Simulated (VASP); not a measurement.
# Bi2Te3 (Tellurobismuthite): gap against volume and shear, part 4 of 4

Aim: follow the gap and pressure of Bi2Te3 (Tellurobismuthite) through compression, expansion and shear. All runs use PBEsol. Left out of this account: 1 further run (self-consistent run: a reference on another mesh). The start is a cell from a database of measured crystal structures.

VASP 6.6.1; PBEsol; plane waves and PAW (Bi_d, Te).

Still holding for the runs below: Spin-orbit coupling is off here; with elements this heavy it splits and shifts levels by tenths of an eV or more.

So far, least gap on mesh and path (eV): step 2 (bands, cell as listed) 0.225; step 3 (cell volume +4.0 %) 0.247; step 4 (cell volume +8.0 %) 0.266; step 5 (bands, sheared, principal strains -1.7, -0.2, +1.9 %) 0.148; step 6 (cell volume -4.0 %) 0.198.

**7. Bands, volume times 0.92**

The cell is scaled evenly once more. A prediction first. A parabola through the 4 pressures of evenly scaled cells so far, P = -0.60 -51.2 t +112 t² GPa with t = ln(V/V₁) and V₁ the volume at scale 1, gives 4.45 GPa at t = -0.0834. A straight line through the gaps, 0.223 +0.58 t eV, gives 0.18 eV.

Contents of INCAR:

```
SYSTEM = Bi2Te3
PREC = Accurate
ENCUT = 400
EDIFF = 1E-06
NELM = 100
ISMEAR = -1
SIGMA = 0.05
LREAL = .FALSE.
ALGO = Normal
GGA = PS
NBANDS = 39
LORBIT = 11
LWAVE = .FALSE.
LCHARG = .FALSE.
KPAR = 4
```

Contents of POSCAR:

```
Bi2Te3
1.0
   -4.2657745918      0.0000000000      0.0000000000
    2.1328872959     -3.6942691633      0.0000000000
    2.1328872959      1.2314230544      9.8870138111
Bi Te
2 3
Direct
    0.8000000000      0.4000000000      0.2000000000
    0.2000000000      0.6000000000      0.8000000000
    0.0000000000      0.0000000000      0.0000000000
    0.4190000000      0.2095000000      0.6285000000
    0.5810000000      0.7905000000      0.3715000000
```

Contents of KPOINTS:

```
Automatic mesh
0
Gamma
8 8 8
0 0 0
```

Contents of KPOINTS_OPT:

```
Line mode
16
Line-mode
Reciprocal
  0.00000000   0.00000000   0.00000000 GAMMA
  0.00000000  -0.50000000   0.00000000 L

  0.00000000  -0.50000000   0.00000000 L
 -0.35401678  -0.32299161   0.17700839 B1

 -0.32299161  -0.32299161  -0.17700839 B
  0.00000000   0.00000000  -0.50000000 Z

  0.00000000   0.00000000  -0.50000000 Z
  0.00000000   0.00000000   0.00000000 GAMMA

  0.00000000   0.00000000   0.00000000 GAMMA
 -0.33850420  -0.33850420   0.33850420 X

 -0.33850420  -0.32299161   0.00000000 Q
 -0.50000000   0.00000000   0.00000000 F

 -0.50000000   0.00000000   0.00000000 F
 -0.48448741   0.00000000  -0.17700839 P1

 -0.48448741   0.00000000  -0.17700839 P1
  0.00000000   0.00000000  -0.50000000 Z

  0.00000000  -0.50000000   0.00000000 L
  0.00000000  -0.48448741  -0.33850420 P
```

The projector-augmented-wave data sets are Bi_d and Te (PBE family, release 64).

On the command line:

```
> mpirun -np 4 vasp_std
```

Output:

```text
[... set-up lines as in an earlier step ...]
 entering main loop
       N       E                     dE             d eps       ncg     rms          rms(c)
DAV:   1     0.403689325798E+03    0.40369E+03   -0.18312E+04  5070   0.101E+03
DAV:   2     0.234336459428E+02   -0.38026E+03   -0.36005E+03  5293   0.299E+02
DAV:   3    -0.185395864164E+02   -0.41973E+02   -0.40596E+02  6327   0.113E+02
DAV:   4    -0.202719805160E+02   -0.17324E+01   -0.17248E+01  5935   0.251E+01
DAV:   5    -0.203619704054E+02   -0.89990E-01   -0.89982E-01  7498   0.544E+00    0.933E+00
DAV:   6    -0.201438284796E+02    0.21814E+00   -0.20423E-01  7076   0.342E+00    0.635E+00
DAV:   7    -0.201421331410E+02    0.16953E-02   -0.18089E-01  6468   0.177E+00    0.714E-01
DAV:   8    -0.201364712424E+02    0.56619E-02   -0.28891E-02  5892   0.951E-01    0.540E-01
DAV:   9    -0.201360170659E+02    0.45418E-03   -0.40790E-03  6223   0.308E-01    0.382E-01
DAV:  10    -0.201361062965E+02   -0.89231E-04   -0.58765E-04  5828   0.111E-01    0.792E-02
DAV:  11    -0.201360791899E+02    0.27107E-04   -0.60694E-05  6465   0.531E-02    0.279E-02
DAV:  12    -0.201360821911E+02   -0.30012E-05   -0.38926E-05  5872   0.211E-02    0.221E-02
DAV:  13    -0.201360809680E+02    0.12231E-05   -0.29941E-06  5364   0.103E-02    0.109E-02
DAV:  14    -0.201360811111E+02   -0.14304E-06   -0.48232E-07  3642   0.464E-03
   1 F= -.20136081E+02 E0= -.20135948E+02  d E =-.266742E-03
 Start KPOINTS_OPT (optional k-point list driver)
k-point batch [1-65\144]
       N       E                     dE             ncg
DAV:   1     0.954233820475E+04   -0.32740E+05     5070
DAV:   2    -0.150727594621E+05   -0.24615E+05     5289
DAV:   3    -0.179063193993E+05   -0.28336E+04     6178
DAV:   4    -0.180247754715E+05   -0.11846E+03     6049
DAV:   5    -0.180305188520E+05   -0.57434E+01     7432
DAV:   6    -0.180305879988E+05   -0.69147E-01     6637
DAV:   7    -0.180305898273E+05   -0.18285E-02     7514
DAV:   8    -0.180305898527E+05   -0.25430E-04     6057
DAV:   9    -0.180305898535E+05   -0.81310E-06     3772
[...]
k-point batch [131-144\144]
       N       E                     dE             ncg
DAV:   1     0.560219911982E+05   -0.14957E+05     1092
DAV:   2     0.507436780641E+05   -0.52783E+04     1164
DAV:   3     0.501896612439E+05   -0.55402E+03     1371
DAV:   4     0.501687423250E+05   -0.20919E+02     1296
DAV:   5     0.501675398267E+05   -0.12025E+01     1674
DAV:   6     0.501675258073E+05   -0.14019E-01     1417
DAV:   7     0.501675254111E+05   -0.39619E-03     1690
DAV:   8     0.501675254065E+05   -0.45211E-05     1218
DAV:   9     0.501675254063E+05   -0.21466E-06      850
```

Run time: 60 s. Hardware: 4 MPI ranks of Intel Xeon 6975P-C (Granite Rapids), shared host; peak memory 1.9 GiB.

From OUTCAR (step 7):

```text
   ENCUT  =  400.0 eV  29.40 Ry    5.42 a.u.   6.96  6.96 16.62*2*pi/ulx,y,z

   NELECT =      48.0000    total number of electrons

 E-fermi :   7.3294

 k-point     1 :       0.0000    0.0000    0.0000
  band No.  band energies     occupation
    ...
     20       5.2495      2.00000
     21       5.2495      2.00000
     22       6.1645      2.00000
     23       6.1645      2.00000
     24       7.2457      1.68422
     25       7.4124      0.31980
     26       7.7126      0.00094
     27       7.7126      0.00094
     28       9.0985      0.00000
     29       9.3514      0.00000
    ...

  Total        4.4124039      4.4124039      4.4336442      0.0000000     -0.0000000      0.0000000
  in kB       45.3726627     45.3726627     45.5910763      0.0000000     -0.0000000      0.0000000
  external PRESSURE =      45.4454673 kB  Pullay stress =       0.0000000 kB

 POSITION                                       TOTAL-FORCE (eV/Angst)
 -----------------------------------------------------------------------------------
     -2.13289     -1.23142      1.97740         0.000000      0.000000     -0.190920
      2.13289     -1.23142      7.90961        -0.000000     -0.000000      0.190920
      0.00000      0.00000      0.00000         0.000000      0.000000      0.000000
      0.00000     -0.00000      6.21399        -0.000000      0.000000     -0.470588
     -0.00000     -2.46285      3.67303         0.000000     -0.000000      0.470588
 -----------------------------------------------------------------------------------
    total drift:                               -0.000000     -0.000000     -0.000000

  FREE ENERGIE OF THE ION-ELECTRON SYSTEM (eV)
  ---------------------------------------------------
  free  energy   TOTEN  =       -20.1360811111 eV

  energy  without entropy=      -20.1358143695  energy(sigma->0) =      -20.13594774

[... 3 parts as in an earlier step ...]

[... 13 further parts left out ...]
```

This step gave:

```
SCF cycles                        : 14
free energy (TOTEN)               : -20.14 eV
energy at zero smearing           : -20.14 eV
Fermi energy                      : 7.329 eV
pressure                          : 4.545 GPa
least gap on mesh and path        : 0.1667 eV
least direct gap on mesh and path : 0.1667 eV
```

The electronic bands at the labelled points (eV, zero at the valence-band top; v1 is the highest filled band, c1 the lowest empty one):

| point | v4 | v3 | v2 | v1 | c1 | c2 | c3 | c4 |
| --- | --- | --- | --- | --- | --- | --- | --- | --- |
| Γ | -2.00 | -1.08 | -1.08 | 0.00 | 0.17 | 0.47 | 0.47 | 1.85 |
| 0.53 of the way | -2.43 | -1.19 | -1.13 | -0.74 | 0.90 | 1.33 | 1.45 | 2.57 |
| L | -3.36 | -2.84 | -1.14 | -0.61 | 0.41 | 0.91 | 2.53 | 2.78 |
| 0.47 of the way | -2.79 | -2.50 | -2.18 | -1.81 | 2.13 | 2.13 | 2.85 | 2.96 |
| B1 | -2.95 | -2.30 | -1.19 | -0.94 | 1.14 | 1.37 | 2.65 | 3.38 |
| jump to B | -2.95 | -2.30 | -1.19 | -0.94 | 1.14 | 1.37 | 2.65 | 3.38 |
| 0.47 of the way | -1.90 | -1.76 | -1.48 | -1.40 | 1.62 | 1.90 | 1.97 | 2.29 |
| Z | -1.67 | -1.41 | -1.41 | -0.47 | 0.72 | 1.03 | 1.03 | 1.56 |
| 0.53 of the way | -1.85 | -1.21 | -1.21 | -0.28 | 0.48 | 0.67 | 0.67 | 1.79 |
| Γ | -2.00 | -1.08 | -1.08 | 0.00 | 0.17 | 0.47 | 0.47 | 1.85 |
| 0.47 of the way | -2.75 | -0.96 | -0.85 | -0.55 | 0.69 | 1.23 | 1.30 | 2.72 |
| X | -3.40 | -1.92 | -1.65 | -0.79 | 0.96 | 2.06 | 2.08 | 3.84 |
| jump to Q | -3.40 | -1.92 | -1.65 | -0.79 | 0.96 | 2.06 | 2.08 | 3.84 |
| 0.53 of the way | -3.52 | -1.18 | -0.74 | -0.72 | 0.69 | 0.81 | 1.11 | 2.86 |
| F | -2.30 | -2.06 | -1.87 | -1.15 | 0.64 | 1.31 | 2.08 | 2.70 |
| 0.53 of the way | -2.53 | -1.82 | -1.80 | -1.25 | 0.77 | 1.27 | 1.91 | 2.51 |
| P1 | -2.81 | -1.65 | -1.55 | -1.46 | 1.03 | 1.17 | 1.64 | 2.38 |
| 0.53 of the way | -2.54 | -1.71 | -1.08 | -0.56 | 0.87 | 1.00 | 2.15 | 2.58 |
| Z | -1.67 | -1.41 | -1.41 | -0.47 | 0.72 | 1.03 | 1.03 | 1.56 |
| jump to L | -3.36 | -2.84 | -1.14 | -0.61 | 0.41 | 0.91 | 2.53 | 2.78 |
| 0.47 of the way | -3.21 | -2.35 | -1.29 | -0.91 | 0.70 | 1.11 | 2.09 | 2.40 |
| P | -2.81 | -1.65 | -1.55 | -1.46 | 1.03 | 1.17 | 1.64 | 2.38 |

Of the projections kept (Bi, Te), the largest for each band there; the rest of the weight can lie on other orbitals:

| point | v4 | v3 | v2 | v1 | c1 | c2 | c3 | c4 |
| --- | --- | --- | --- | --- | --- | --- | --- | --- |
| Γ | Te 0.72 | Te 0.92 | Te 0.92 | Te 0.76 | Bi 0.64 | Bi 0.71 | Bi 0.71 | Te 0.55 |
| L | Te 0.65 | Te 0.83 | Te 0.92 | Te 0.79 | Bi 0.63 | Bi 0.64 | Te 0.71 | Te 0.61 |
| B1 | Te 0.53 | Te 0.84 | Te 0.86 | Te 0.75 | Bi 0.52 | Bi 0.60 | Te 0.58 | Bi 0.51 |
| B | Te 0.53 | Te 0.84 | Te 0.86 | Te 0.75 | Bi 0.52 | Bi 0.60 | Te 0.58 | Bi 0.51 |
| Z | Te 0.62 | Te 0.94 | Te 0.94 | Te 0.58 | Te 0.66 | Bi 0.57 | Bi 0.57 | Bi 0.64 |
| Γ | Te 0.72 | Te 0.92 | Te 0.92 | Te 0.76 | Bi 0.64 | Bi 0.71 | Bi 0.71 | Te 0.55 |

Force by atom:

| atom | x (eV/Å) | y (eV/Å) | z (eV/Å) | size |
| --- | --- | --- | --- | --- |
| Bi1 | 0.000 | 0.000 | -0.191 | 0.191 |
| Bi2 | 0.000 | 0.000 | 0.191 | 0.191 |
| Te3 | 0.000 | 0.000 | 0.000 | 0.000 |
| Te4 | 0.000 | 0.000 | -0.471 | 0.471 |
| Te5 | 0.000 | 0.000 | 0.471 | 0.471 |

The gap is 0.17 eV, direct at Γ. That is -0.06 eV from the cell as listed. The pressure is 4.54 GPa. The parabola predicted 4.45 GPa, -0.10 GPa off. The line predicted a gap of 0.18 eV, +0.01 eV off.

**8. Bands, atoms displaced by up to 0.03 Å**

The atoms are moved off their sites at random, as a crude picture of disorder.

INCAR is that of step 7.

Contents of POSCAR:

```
Bi2Te3
1.0
   -4.3860000000      0.0000000000      0.0000000000
    2.1930000000     -3.7983874210      0.0000000000
    2.1930000000      1.2661291403     10.1656666667
Bi Te
2 3
Direct
    0.7954030000      0.3934390000      0.2007950000
    0.2008560000      0.5970330000      0.8003810000
   -0.0032900000      0.0020540000      0.0009050000
    0.4146810000      0.2061240000      0.6263370000
    0.5782150000      0.7843360000      0.3723590000
```

KPOINTS is that of step 7.

KPOINTS_OPT is that of step 7.

On the command line:

```
> mpirun -np 4 vasp_std
```

Output:

```text
[... set-up lines as in an earlier step ...]
 entering main loop
       N       E                     dE             d eps       ncg     rms          rms(c)
DAV:   1     0.392988541254E+03    0.39299E+03   -0.18273E+04 20336   0.985E+02
DAV:   2     0.214978784325E+02   -0.37149E+03   -0.35211E+03 21320   0.289E+02
DAV:   3    -0.188571190853E+02   -0.40355E+02   -0.39229E+02 25312   0.111E+02
DAV:   4    -0.204758735692E+02   -0.16188E+01   -0.16128E+01 24177   0.246E+01
DAV:   5    -0.205565162797E+02   -0.80643E-01   -0.80637E-01 29359   0.511E+00    0.784E+00
DAV:   6    -0.202872795032E+02    0.26924E+00   -0.25164E-01 28643   0.381E+00    0.544E+00
DAV:   7    -0.202865229961E+02    0.75651E-03   -0.16254E-01 25419   0.162E+00    0.106E+00
DAV:   8    -0.202850716175E+02    0.14514E-02   -0.25052E-02 23447   0.778E-01    0.481E-01
DAV:   9    -0.202846622233E+02    0.40939E-03   -0.24169E-03 26352   0.290E-01    0.303E-01
DAV:  10    -0.202847681618E+02   -0.10594E-03   -0.73126E-04 23311   0.120E-01    0.493E-02
DAV:  11    -0.202847699121E+02   -0.17503E-05   -0.31360E-05 23650   0.314E-02    0.242E-02
DAV:  12    -0.202847715366E+02   -0.16246E-05   -0.13121E-05 23272   0.150E-02    0.145E-02
DAV:  13    -0.202847714451E+02    0.91509E-07   -0.12317E-06 18037   0.607E-03
   1 F= -.20284771E+02 E0= -.20284677E+02  d E =-.189298E-03
 Start KPOINTS_OPT (optional k-point list driver)
k-point batch [1-144\144]
       N       E                     dE             ncg
DAV:   1     0.222488907091E+05   -0.10681E+06    11272
DAV:   2    -0.311151517065E+05   -0.53364E+05    11937
DAV:   3    -0.369604786818E+05   -0.58453E+04    13777
DAV:   4    -0.371925913274E+05   -0.23211E+03    13294
DAV:   5    -0.372045987854E+05   -0.12007E+02    16538
DAV:   6    -0.372047582450E+05   -0.15946E+00    14616
DAV:   7    -0.372047622444E+05   -0.39993E-02    16575
DAV:   8    -0.372047623017E+05   -0.57330E-04    12937
DAV:   9    -0.372047623038E+05   -0.21261E-05     8214
DAV:  10    -0.372047623046E+05   -0.76578E-06     8416
```

The job ended after 2.5 min (4 MPI ranks; peak memory 5.6 GiB; 10 min of CPU time).

Parts of OUTCAR (step 8):

```text
   NELECT =      48.0000    total number of electrons

 E-fermi :   6.1934

 k-point     1 :       0.0000    0.0000    0.0000
  band No.  band energies     occupation
    ...
     20       4.3781      2.00000
     21       4.4050      2.00000
     22       5.2202      2.00000
     23       5.2369      2.00000
     24       6.0749      1.82931
     25       6.3054      0.19265
     26       6.6745      0.00013
     27       6.7122      0.00006
     28       8.0280      0.00000
     29       8.1547      0.00000
    ...

  Total       -0.6249027     -0.6839643     -1.0964404     -0.0432685     -0.0577360      0.0905249
  in kB       -5.9117930     -6.4705365    -10.3727012     -0.4093352     -0.5462020      0.8563960
  external PRESSURE =      -7.5850102 kB  Pullay stress =       0.0000000 kB

 POSITION                                       TOTAL-FORCE (eV/Angst)
 -----------------------------------------------------------------------------------
     -2.18548     -1.24020      2.04122        -0.023458     -0.011885      0.043343
      2.18357     -1.25438      8.13641         0.045688     -0.004027     -0.139107
     -4.36508     -0.00666      0.00920        -0.047923      0.063141     -0.032398
      0.00680      0.01008      6.36713        -0.022206     -0.012484      0.237527
      0.00058     -2.50776      3.78528         0.047898     -0.034745     -0.109363
 -----------------------------------------------------------------------------------
    total drift:                                0.001165     -0.001524      0.000475

  FREE ENERGIE OF THE ION-ELECTRON SYSTEM (eV)
  ---------------------------------------------------
  free  energy   TOTEN  =       -20.2847714451 eV

  energy  without entropy=      -20.2845821468  energy(sigma->0) =      -20.28467680

[... 5 parts as in an earlier step ...]

[... 12 further parts left out ...]
```

Numbers from this step:

| Item | Value |
| --- | --- |
| SCF cycles | 13 |
| irreducible k-points | 260 |
| symmetry operations | 1 |
| free energy (TOTEN) | -20.28 eV |
| energy at zero smearing | -20.28 eV |
| Fermi energy | 6.193 eV |
| pressure | -0.7585 GPa |
| least gap on mesh and path | 0.2305 eV |
| least direct gap on mesh and path | 0.2305 eV |

Electronic bands along the path, in eV, zero at the valence-band top; v1 is the highest filled band, c1 the lowest empty one:

| point | v4 | v3 | v2 | v1 | c1 | c2 | c3 | c4 |
| --- | --- | --- | --- | --- | --- | --- | --- | --- |
| Γ | -1.67 | -0.85 | -0.84 | 0.00 | 0.23 | 0.60 | 0.64 | 1.95 |
| 0.47 of the way | -1.95 | -0.99 | -0.87 | -0.57 | 0.97 | 1.36 | 1.47 | 2.38 |
| L | -2.90 | -2.48 | -0.90 | -0.50 | 0.51 | 1.00 | 2.71 | 2.73 |
| 0.47 of the way | -2.40 | -2.17 | -1.90 | -1.59 | 2.05 | 2.13 | 2.70 | 2.81 |
| B1 | -2.56 | -1.99 | -0.98 | -0.79 | 1.14 | 1.39 | 2.50 | 3.18 |
| jump to B | -2.57 | -1.99 | -0.97 | -0.79 | 1.13 | 1.38 | 2.51 | 3.20 |
| 0.47 of the way | -1.60 | -1.52 | -1.28 | -1.24 | 1.63 | 1.88 | 1.94 | 2.24 |
| Z | -1.37 | -1.16 | -1.15 | -0.48 | 0.84 | 1.10 | 1.14 | 1.60 |
| 0.53 of the way | -1.54 | -0.97 | -0.96 | -0.27 | 0.55 | 0.78 | 0.82 | 1.84 |
| Γ | -1.67 | -0.85 | -0.84 | 0.00 | 0.23 | 0.60 | 0.64 | 1.95 |
| 0.47 of the way | -2.40 | -0.75 | -0.71 | -0.44 | 0.77 | 1.18 | 1.28 | 2.68 |
| X | -2.98 | -1.63 | -1.42 | -0.65 | 1.01 | 1.96 | 2.02 | 3.60 |
| jump to Q | -3.00 | -1.63 | -1.42 | -0.64 | 1.00 | 1.97 | 2.02 | 3.60 |
| 0.47 of the way | -3.19 | -0.93 | -0.60 | -0.56 | 0.78 | 0.86 | 1.18 | 3.30 |
| F | -2.03 | -1.83 | -1.56 | -0.95 | 0.76 | 1.49 | 2.04 | 2.60 |
| 0.53 of the way | -2.25 | -1.61 | -1.49 | -1.05 | 0.87 | 1.42 | 1.89 | 2.56 |
| P1 | -2.48 | -1.38 | -1.33 | -1.24 | 1.09 | 1.27 | 1.65 | 2.53 |
| 0.47 of the way | -2.24 | -1.37 | -0.92 | -0.58 | 0.94 | 1.17 | 1.89 | 2.65 |
| Z | -1.37 | -1.16 | -1.15 | -0.48 | 0.84 | 1.10 | 1.14 | 1.60 |
| jump to L | -2.90 | -2.48 | -0.90 | -0.50 | 0.51 | 1.00 | 2.71 | 2.73 |
| 0.47 of the way | -2.77 | -2.03 | -1.04 | -0.78 | 0.78 | 1.18 | 2.05 | 2.64 |
| P | -2.48 | -1.37 | -1.34 | -1.24 | 1.09 | 1.28 | 1.65 | 2.54 |

Of the projections kept (Bi, Te), the largest for each band there; the rest of the weight can lie on other orbitals:

| point | v4 | v3 | v2 | v1 | c1 | c2 | c3 | c4 |
| --- | --- | --- | --- | --- | --- | --- | --- | --- |
| Γ | Te 0.71 | Te 0.93 | Te 0.93 | Te 0.77 | Bi 0.67 | Bi 0.73 | Bi 0.72 | Te 0.54 |
| L | Te 0.66 | Te 0.86 | Te 0.93 | Te 0.81 | Bi 0.65 | Bi 0.65 | Te 0.62 | Te 0.65 |
| B1 | Te 0.53 | Te 0.86 | Te 0.87 | Te 0.78 | Bi 0.54 | Bi 0.60 | Te 0.58 | Bi 0.53 |
| B | Te 0.53 | Te 0.86 | Te 0.87 | Te 0.78 | Bi 0.54 | Bi 0.60 | Te 0.58 | Bi 0.53 |
| Z | Te 0.61 | Te 0.94 | Te 0.94 | Te 0.57 | Te 0.64 | Bi 0.58 | Bi 0.58 | Bi 0.65 |
| Γ | Te 0.71 | Te 0.93 | Te 0.93 | Te 0.77 | Bi 0.67 | Bi 0.73 | Bi 0.72 | Te 0.54 |

Force by atom:

| atom | x (eV/Å) | y (eV/Å) | z (eV/Å) | size |
| --- | --- | --- | --- | --- |
| Bi1 | -0.023 | -0.012 | 0.043 | 0.051 |
| Bi2 | 0.046 | -0.004 | -0.139 | 0.146 |
| Te3 | -0.048 | 0.063 | -0.032 | 0.086 |
| Te4 | -0.022 | -0.012 | 0.238 | 0.239 |
| Te5 | 0.048 | -0.035 | -0.109 | 0.124 |

The gap is 0.23 eV, direct at Γ. That is +0.01 eV from the cell as listed. The pressure is -0.76 GPa, and the symmetry operations fall from 12 to 1.

**9. The runs together**

```
                                         cell   mesh  pressure (GPa)  gap (eV)  direct gap (eV)
                               cell as listed  8×8×8           -0.60     0.225            0.225
                            volume times 1.04  8×8×8           -2.42     0.247            0.247
                            volume times 1.08  8×8×8           -3.87     0.266            0.266
sheared, principal strains -1.7, -0.2, +1.9 %  8×8×8           -0.57     0.148            0.148
                            volume times 0.96  8×8×8            1.68     0.198            0.198
                            volume times 0.92  8×8×8            4.54     0.167            0.167
              atoms displaced by up to 0.03 Å  8×8×8           -0.76     0.230            0.230
```

**10. Summary of results**

```
gap, cell as listed                                         : 0.225 eV
gap, volume times 1.04                                      : 0.247 eV
gap, volume times 1.08                                      : 0.266 eV
gap, sheared, principal strains -1.7, -0.2, +1.9 %          : 0.148 eV
gap, volume times 0.96                                      : 0.198 eV
gap, volume times 0.92                                      : 0.167 eV
gap, atoms displaced by up to 0.03 Å                        : 0.230 eV
bulk modulus at the listed volume, shape and positions held : 51.6 GPa
volume deformation potential of the gap                     : 0.612 eV
```

What this shows: At the listed volume the gap of Bi2Te3 (Tellurobismuthite) changes by +0.61 eV per unit of ln V, its volume deformation potential under even scaling. A real pressure also changes the shape of this cell, so no pressure coefficient follows. The slope of pressure against ln V at the listed volume gives a bulk modulus of 51.6 GPa at fixed shape and positions, an upper bound since the atoms bear forces. With sheared, principal strains -1.7, -0.2, +1.9 %, the least gap on mesh and path moves by -0.08 eV. With atoms displaced by up to 0.03 Å, the least gap on mesh and path moves by +0.01 eV. The atoms were not relaxed in the changed cells. Spin-orbit coupling is left out, and with elements this heavy it would split and shift bands near the edges, and it can change the kind of a small gap.

[Lines on the potential files, build, host, timing and source positions are cut from VASP's logs without a mark.]

[Logs are printed without paths, hosts, clocks, repeated set-up lines and the standing remarks that a program may print on its own settings, such as how far it seeks lower states.]

[Hosts, paths, dates, database ids (printed as entryN), source tags and the programs' standing remarks are cut or masked in the printed files.]

[A measured line is paired with the nearest computed mode of its activity, which favours agreement.]

[In band tables of VASP the shares of atoms and orbitals are scaled to a sum of 1 inside the atoms' spheres.]
